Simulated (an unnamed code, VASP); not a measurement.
# Cross-check of GaCo between VASP and the unnamed code, part 2 of 2

Aim: how closely do two programs agree when they are given the same cell, functional and k mesh? The cell is taken from a series of runs on this material, whose earlier steps may have relaxed, scaled, displaced or heated it; both programs get it as it stands.

VASP 6.6.1 and the unnamed code.

So far: The starting structure; the unnamed code: zone-centre phonons, PBEsol.

## (3) VASP: zone-centre phonons, PBEsol

Level of this step: PBEsol, no spin polarisation; plane waves and PAW (Ga_d, Co) (VASP).

The same cell, functional, mesh and smearing now go to VASP, with its own data sets.

Lines of VASP's logs that name or quote its potential files are left out.

The input, INCAR:

```
SYSTEM = GaCo
PREC = Accurate
ENCUT = 600
EDIFF = 1E-08
NELM = 120
ISMEAR = 1
SIGMA = 0.2
LREAL = .FALSE.
ALGO = Normal
GGA = PS
NBANDS = 17
LASPH = .TRUE.
LORBIT = 11
LWAVE = .FALSE.
LCHARG = .FALSE.
ISIF = 2
IBRION = 8
GGA_COMPAT = .FALSE.
KPAR = 2
```

The input, POSCAR:

```
GaCo
1.0
    2.8398194804      0.0000000000      0.0000000000
    0.0000000000      2.8398194804      0.0000000000
    0.0000000000      0.0000000000      2.8398194804
Ga Co
1 1
Direct
    0.5000000000      0.5000000000      0.5000000000
    0.0000000000      0.0000000000      0.0000000000
```

The input, KPOINTS:

```
Automatic mesh
0
Gamma
16 16 16
0 0 0
```

Potentials, in the order of the species: Ga_d and Co (PBE family, release 64).

On the command line:

```sh
mpirun -np 2 vasp_std
```

Numbers of over 12 decimals in the logs are rounded to 6 here.

What it wrote:

```text
[banner, memory and clock lines left out]
running    2 mpi-ranks, on    1 nodes
 distrk:  each k-point on    1 cores,    2 groups
 distr:  one band on    1 cores,    1 groups

 POSCAR found type information on POSCAR GaCo
 POSCAR found :  2 types and       2 ions
|                                                                             |
|               ----> ADVICE to this user running VASP <----                  |
|                                                                             |
|     You enforced a specific xc type in the INCAR file but a different       |
|     [... a line on the potential file left out ...]
|     I HOPE YOU KNOW WHAT YOU ARE DOING!                                     |
|                                                                             |

 LDA part: xc-table for (Slater+PW92), standard interpolation
 POSCAR, INCAR and KPOINTS ok, starting setup
 FFT: planning ... GRIDC
 FFT: planning ... GRID_SOFT
 FFT: planning ... GRID
 WAVECAR not read
 entering main loop
       N       E                     dE             d eps       ncg     rms          rms(c)
DAV:   1     0.102336929681E+03    0.10234E+03   -0.11684E+04  6162   0.257E+03
DAV:   2    -0.745148139081E+01   -0.10979E+03   -0.10604E+03  5768   0.342E+02
DAV:   3    -0.129138844686E+02   -0.54624E+01   -0.54183E+01  6283   0.794E+01
DAV:   5    -0.130025778177E+02   -0.25295E-02   -0.25293E-02  7260   0.138E+00    0.108E+01
DAV:   6    -0.140795550986E+02   -0.10770E+01   -0.23993E+01  6031   0.622E+01    0.119E+01
DAV:   7    -0.118161530294E+02    0.22634E+01   -0.94703E+00  5790   0.462E+01    0.181E+00
DAV:   8    -0.117801926257E+02    0.35960E-01   -0.20758E-01  6850   0.467E+00    0.589E-01
DAV:   9    -0.117731758089E+02    0.70168E-02   -0.12591E-02  7966   0.162E+00    0.115E-01
DAV:  10    -0.117727419288E+02    0.43388E-03   -0.39040E-04  7596   0.267E-01    0.570E-02
DAV:  11    -0.117727316982E+02    0.10231E-04   -0.29205E-05  6980   0.839E-02    0.788E-03
DAV:  12    -0.117727318216E+02   -0.12338E-06   -0.16509E-06  7733   0.179E-02    0.150E-03
DAV:  13    -0.117727317979E+02    0.23699E-07   -0.78815E-08  7108   0.262E-03    0.475E-04
DAV:  14    -0.117727317585E+02    0.39417E-07   -0.52474E-09  3650   0.113E-03    0.230E-04
DAV:  15    -0.117727317665E+02   -0.80504E-08   -0.11637E-09  3091   0.352E-04
   1 F= -.11772732E+02 E0= -.11772556E+02  d E =-.528291E-03
 Linear response reoptimize wavefunctions to high precision
DAV:   1    -0.117727317671E+02   -0.59890E-09   -0.21309E-10  3214   0.161E-04
DAV:   2    -0.117727317671E+02    0.22737E-10   -0.56133E-11  2994   0.702E-05
 Linear response DOF=           2
 Linear response progress:
  Degree of freedom:   1/  2
       N       E                     dE             d eps       ncg     rms          rms(c)
RMM:   1    -0.158947753775E+00   -0.15895E+00    0.23056E-01 16436   0.976E+00
RMM:   2    -0.160045928222E+00   -0.10982E-02   -0.23116E-02 26163   0.131E+00    0.525E-02
RMM:   3    -0.160165521245E+00   -0.11959E-03   -0.20493E-03 26421   0.370E-01    0.295E-02
RMM:   4    -0.160124590453E+00    0.40931E-04   -0.33408E-04 27555   0.132E-01    0.476E-03
RMM:   5    -0.160092762352E+00    0.31828E-04   -0.48020E-05 29198   0.451E-02    0.209E-03
RMM:   6    -0.160075463371E+00    0.17299E-04   -0.99967E-06 29571   0.176E-02    0.665E-04
RMM:   7    -0.160075271603E+00    0.19177E-06   -0.25303E-06 27921   0.761E-03    0.390E-04
RMM:   8    -0.160077287768E+00   -0.20162E-05   -0.68888E-07 29670   0.347E-03    0.165E-04
RMM:   9    -0.160076127493E+00    0.11603E-05   -0.19518E-07 30097   0.167E-03    0.316E-05
RMM:  10    -0.160076023707E+00    0.10379E-06   -0.64365E-08 30840   0.842E-04    0.166E-05
RMM:  11    -0.160075819140E+00    0.20457E-06   -0.20465E-08 30859   0.458E-04    0.359E-06
RMM:  12    -0.160075789696E+00    0.29444E-07   -0.97013E-09 31647   0.270E-04    0.182E-06
RMM:  13    -0.160075790486E+00   -0.79006E-09   -0.46552E-09 30209   0.174E-04    0.938E-07
 first order change of Fermi-energy   0.33258E-04
 force on displaced ion       1 direction 1 :  -7.009  -0.000  -0.000
 Linear response progress:
  Degree of freedom:   2/  2
       N       E                     dE             d eps       ncg     rms          rms(c)
RMM:   1    -0.167896017848E+00   -0.16790E+00   -0.10431E-01 23925   0.242E+00
RMM:   2    -0.167797395616E+00    0.98622E-04   -0.47380E-03 26322   0.524E-01    0.132E-01
RMM:   3    -0.167770509829E+00    0.26886E-04   -0.35227E-04 26894   0.150E-01    0.789E-02
RMM:   4    -0.168030996169E+00   -0.26049E-03   -0.14949E-04 27400   0.936E-02    0.725E-03
RMM:   5    -0.168026934631E+00    0.40615E-05   -0.86089E-06 29346   0.258E-02    0.552E-03
RMM:   6    -0.168021564620E+00    0.53700E-05   -0.97711E-07 26204   0.997E-03    0.337E-03
RMM:   7    -0.167998588119E+00    0.22977E-04   -0.20479E-07 28218   0.418E-03    0.262E-04
RMM:   8    -0.168000495967E+00   -0.19078E-05   -0.27570E-08 28890   0.130E-03    0.147E-04
RMM:   9    -0.167998946411E+00    0.15496E-05   -0.12357E-08 29703   0.507E-04    0.381E-05
RMM:  10    -0.167998306987E+00    0.63942E-06   -0.92588E-09 30222   0.223E-04    0.210E-05
RMM:  11    -0.167998422431E+00   -0.11544E-06   -0.87330E-09 29519   0.139E-04    0.568E-06
RMM:  12    -0.167998433308E+00   -0.10877E-07   -0.84233E-09 30825   0.932E-05    0.491E-06
RMM:  13    -0.167998423935E+00    0.93731E-08   -0.84369E-09 29333   0.791E-05    0.333E-06
 first order change of Fermi-energy   0.27829E-02
 force on displaced ion       2 direction 1 :  -6.989   0.000   0.000
 Linear response finished
```

OUTCAR, selected parts (step 3):

```text
ion  position               nearest neighbor table
   1  0.500  0.500  0.500-   2 2.46   2 2.46   2 2.46   2 2.46   2 2.46   2 2.46   2 2.46   2 2.46

  LATTYP: Found a simple cubic cell.
 ALAT       =     2.8398194804

 Subroutine GETGRP returns: Found 48 space group operations
 (whereof 48 operations were pure point group operations)

The static configuration has the point symmetry O_h .

 Found    165 irreducible k-points:

   k-points           NKPTS =    165   k-points in BZ     NKDIM =    165   number of bands    NBANDS=     17

   dimension x,y,z NGX =    24 NGY =   24 NGZ =   24
   dimension x,y,z NGXF=    48 NGYF=   48 NGZF=   48

   ENCUT  =  600.0 eV  44.10 Ry    6.64 a.u.   5.67  5.67  5.67*2*pi/ulx,y,z

   NELECT =      22.0000    total number of electrons

 k-points in reciprocal lattice and weights: Automatic mesh
   0.00000000  0.00000000  0.00000000       0.000
   0.06250000  0.00000000  0.00000000       0.001
   0.12500000  0.00000000  0.00000000       0.001
   0.18750000  0.00000000  0.00000000       0.001
   0.25000000  0.00000000  0.00000000       0.001
   0.31250000  0.00000000  0.00000000       0.001
   0.37500000  0.00000000  0.00000000       0.001
   0.43750000  0.00000000  0.00000000       0.001
   0.50000000  0.00000000  0.00000000       0.001
[...]
0.50000000  0.50000000  0.43750000       0.001
   0.50000000  0.50000000  0.50000000       0.000

 average (electrostatic) potential at core
       1 -60.0082       2 -77.9400

  Total        0.0134312      0.0134312      0.0134312      0.0000000     -0.0000000     -0.0000000
  in kB        0.9396215      0.9396215      0.9396215      0.0000000     -0.0000000     -0.0000000
  external PRESSURE =       0.9396215 kB  Pullay stress =       0.0000000 kB

  energy-cutoff  :      600.00
  volume of cell :       22.90
      direct lattice vectors                 reciprocal lattice vectors
     2.839819480  0.000000000  0.000000000     0.352135059  0.000000000  0.000000000
     0.000000000  2.839819480  0.000000000     0.000000000  0.352135059  0.000000000
     0.000000000  0.000000000  2.839819480     0.000000000  0.000000000  0.352135059

 POSITION                                       TOTAL-FORCE (eV/Angst)
 -----------------------------------------------------------------------------------
      1.41991      1.41991      1.41991         0.000000      0.000000      0.000000
      0.00000      0.00000      0.00000         0.000000      0.000000      0.000000
 -----------------------------------------------------------------------------------
    total drift:                                0.000000      0.000000     -0.000000

 Eigenvectors and eigenvalues of the dynamical matrix
 ----------------------------------------------------

   1 f  =    7.318051 THz    45.980672 2PiTHz  244.103912 cm-1    30.265014 meV
             X         Y         Z           dx          dy          dz
      1.419910  1.419910  1.419910    -0.358297    0.574820   -0.000000
      0.000000  0.000000  0.000000     0.389149   -0.624314    0.000000

   2 f  =    7.318051 THz    45.980672 2PiTHz  244.103912 cm-1    30.265014 meV
             X         Y         Z           dx          dy          dz
      1.419910  1.419910  1.419910    -0.574820   -0.358297    0.000000
      0.000000  0.000000  0.000000     0.624314    0.389149   -0.000000

   3 f  =    7.318051 THz    45.980672 2PiTHz  244.103912 cm-1    30.265014 meV
             X         Y         Z           dx          dy          dz
      1.419910  1.419910  1.419910    -0.000000    0.000000   -0.677344
      0.000000  0.000000  0.000000     0.000000    0.000000    0.735666

   4 f/i=    0.005349 THz     0.033607 2PiTHz    0.178412 cm-1     0.022120 meV
             X         Y         Z           dx          dy          dz
      1.419910  1.419910  1.419910     0.006416    0.735537    0.012209
      0.000000  0.000000  0.000000     0.005908    0.677225    0.011241

   5 f/i=    0.005349 THz     0.033607 2PiTHz    0.178412 cm-1     0.022120 meV
             X         Y         Z           dx          dy          dz
      1.419910  1.419910  1.419910     0.735635   -0.006376   -0.002491
      0.000000  0.000000  0.000000     0.677315   -0.005870   -0.002293

   6 f/i=    0.005349 THz     0.033607 2PiTHz    0.178412 cm-1     0.022120 meV
             X         Y         Z           dx          dy          dz
      1.419910  1.419910  1.419910    -0.002384    0.012230   -0.735561
      0.000000  0.000000  0.000000    -0.002195    0.011261   -0.677247

 ELASTIC MODULI CONTR FROM IONIC RELAXATION (kBar)
 Direction    XX          YY          ZZ          XY          YZ          ZX
 --------------------------------------------------------------------------------
 XX           0.0000      0.0000      0.0000      0.0000      0.0000      0.0000
 YY           0.0000      0.0000      0.0000      0.0000      0.0000      0.0000
 ZZ           0.0000      0.0000      0.0000      0.0000      0.0000      0.0000
 XY           0.0000      0.0000      0.0000      0.0000      0.0000      0.0000
 YZ           0.0000      0.0000      0.0000      0.0000      0.0000      0.0000
 ZX           0.0000      0.0000      0.0000      0.0000      0.0000      0.0000
 --------------------------------------------------------------------------------
```

This run has no spin polarisation, so a moment on Co, if there is one, isn't seen.

## (4) Differences

Known differences besides the potentials themselves: VASP's run holds the zone centre alone; the data sets hold 30 valence electrons in the unnamed code (on its PAW soft_1 files) and 22 in VASP; the cutoff is 420 eV in the unnamed code and 600 eV in VASP; the unnamed code makes its cores anew for this functional, VASP keeps those of its PBE data sets. Total energies have different zeros and are not compared.

The two programs side by side:

```
                  quantity  unnamed  VASP  difference
optical mode 1 to 3 (cm⁻¹)   243.3  244.1     -0.33 %
```

Modes are paired by rising frequency, not by their patterns, so a pair may set unlike modes beside each other; they are those without the splitting of longitudinal modes.

## (5) What came out

| Item | Value |
| --- | --- |
| r.m.s. difference of the optical zone-centre modes, each program's sorted by frequency (zone-centre phonons, PBEsol) | 0.81 cm⁻¹ |

What this shows: The r.m.s. difference of the optical zone-centre modes, each program's sorted by frequency is 0.81 cm⁻¹ (zone-centre phonons, PBEsol). The data sets hold unlike numbers of valence electrons (30 in the unnamed code and 22 in VASP), so part of the differences may come from the potentials. Such differences can come from data sets, numerical settings and the points named under the comparisons, not from the functional's error against experiment.

[Lines on the potential files, build, host, timing and source positions are cut from VASP's logs without a mark.]

[Logs are printed without paths, hosts, clocks, repeated set-up lines and the standing remarks that a program may print on its own settings, such as how far it seeks lower states.]

[Hosts, paths, dates, database ids (printed as entryN), source tags and the programs' standing remarks are cut or masked in the printed files.]

[VASP runs that did not converge can be left out without a line of their own.]
